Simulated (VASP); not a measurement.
TlBi, 2 atoms in the cell. It takes space group Pm-3m (No. 221, cubic). The conventional cell has a = 3.992 Å, b = 3.992 Å, c = 3.992 Å, α = 90.00°, β = 90.00°, γ = 90.00°. Tl (site symmetry m-3m) is surrounded by 8 Bi at 3.46 Å. Around Bi (site symmetry m-3m) lie 8 Tl at 3.46 Å. The cell comes from a database or a generator and needn't be the stable form of this composition.

- Program: VASP 6.6.1
- Task: single point
- Functional: PBE
- Potentials or basis: VASP PAW PBE potentials, release 64 (Tl_d, Bi_d)
- Cutoff: 520 eV
- k mesh: 6 × 6 × 6
- Occupations: methfessel-paxton, width 0.05 eV
- Spin: no spin polarisation
- Dipole correction: no
- Further INCAR settings: ALGO = Normal; EDIFF = 1e-06; NBANDS = 21

Potentials or basis: VASP PAW PBE potentials, release 64 (Tl_d, Bi_d).

The run is started by

```sh
$ cat potpaw_PBE.64/Tl_d/POTCAR potpaw_PBE.64/Bi_d/POTCAR > POTCAR
$ mpirun -np 1 vasp_std > vasp.out
```

Hardware: 1 thread of Intel(R) Xeon(R) 6975P-C (Granite Rapids), with other jobs on the host.

**Question.** Estimate the wall time of this run.

**Answer.** Wall time 8.3 s on 1 thread of Intel(R) Xeon(R) 6975P-C (Granite Rapids), with other jobs on the host, peak memory 0.17 GiB. Counts: scf iterations 11, k points 20.
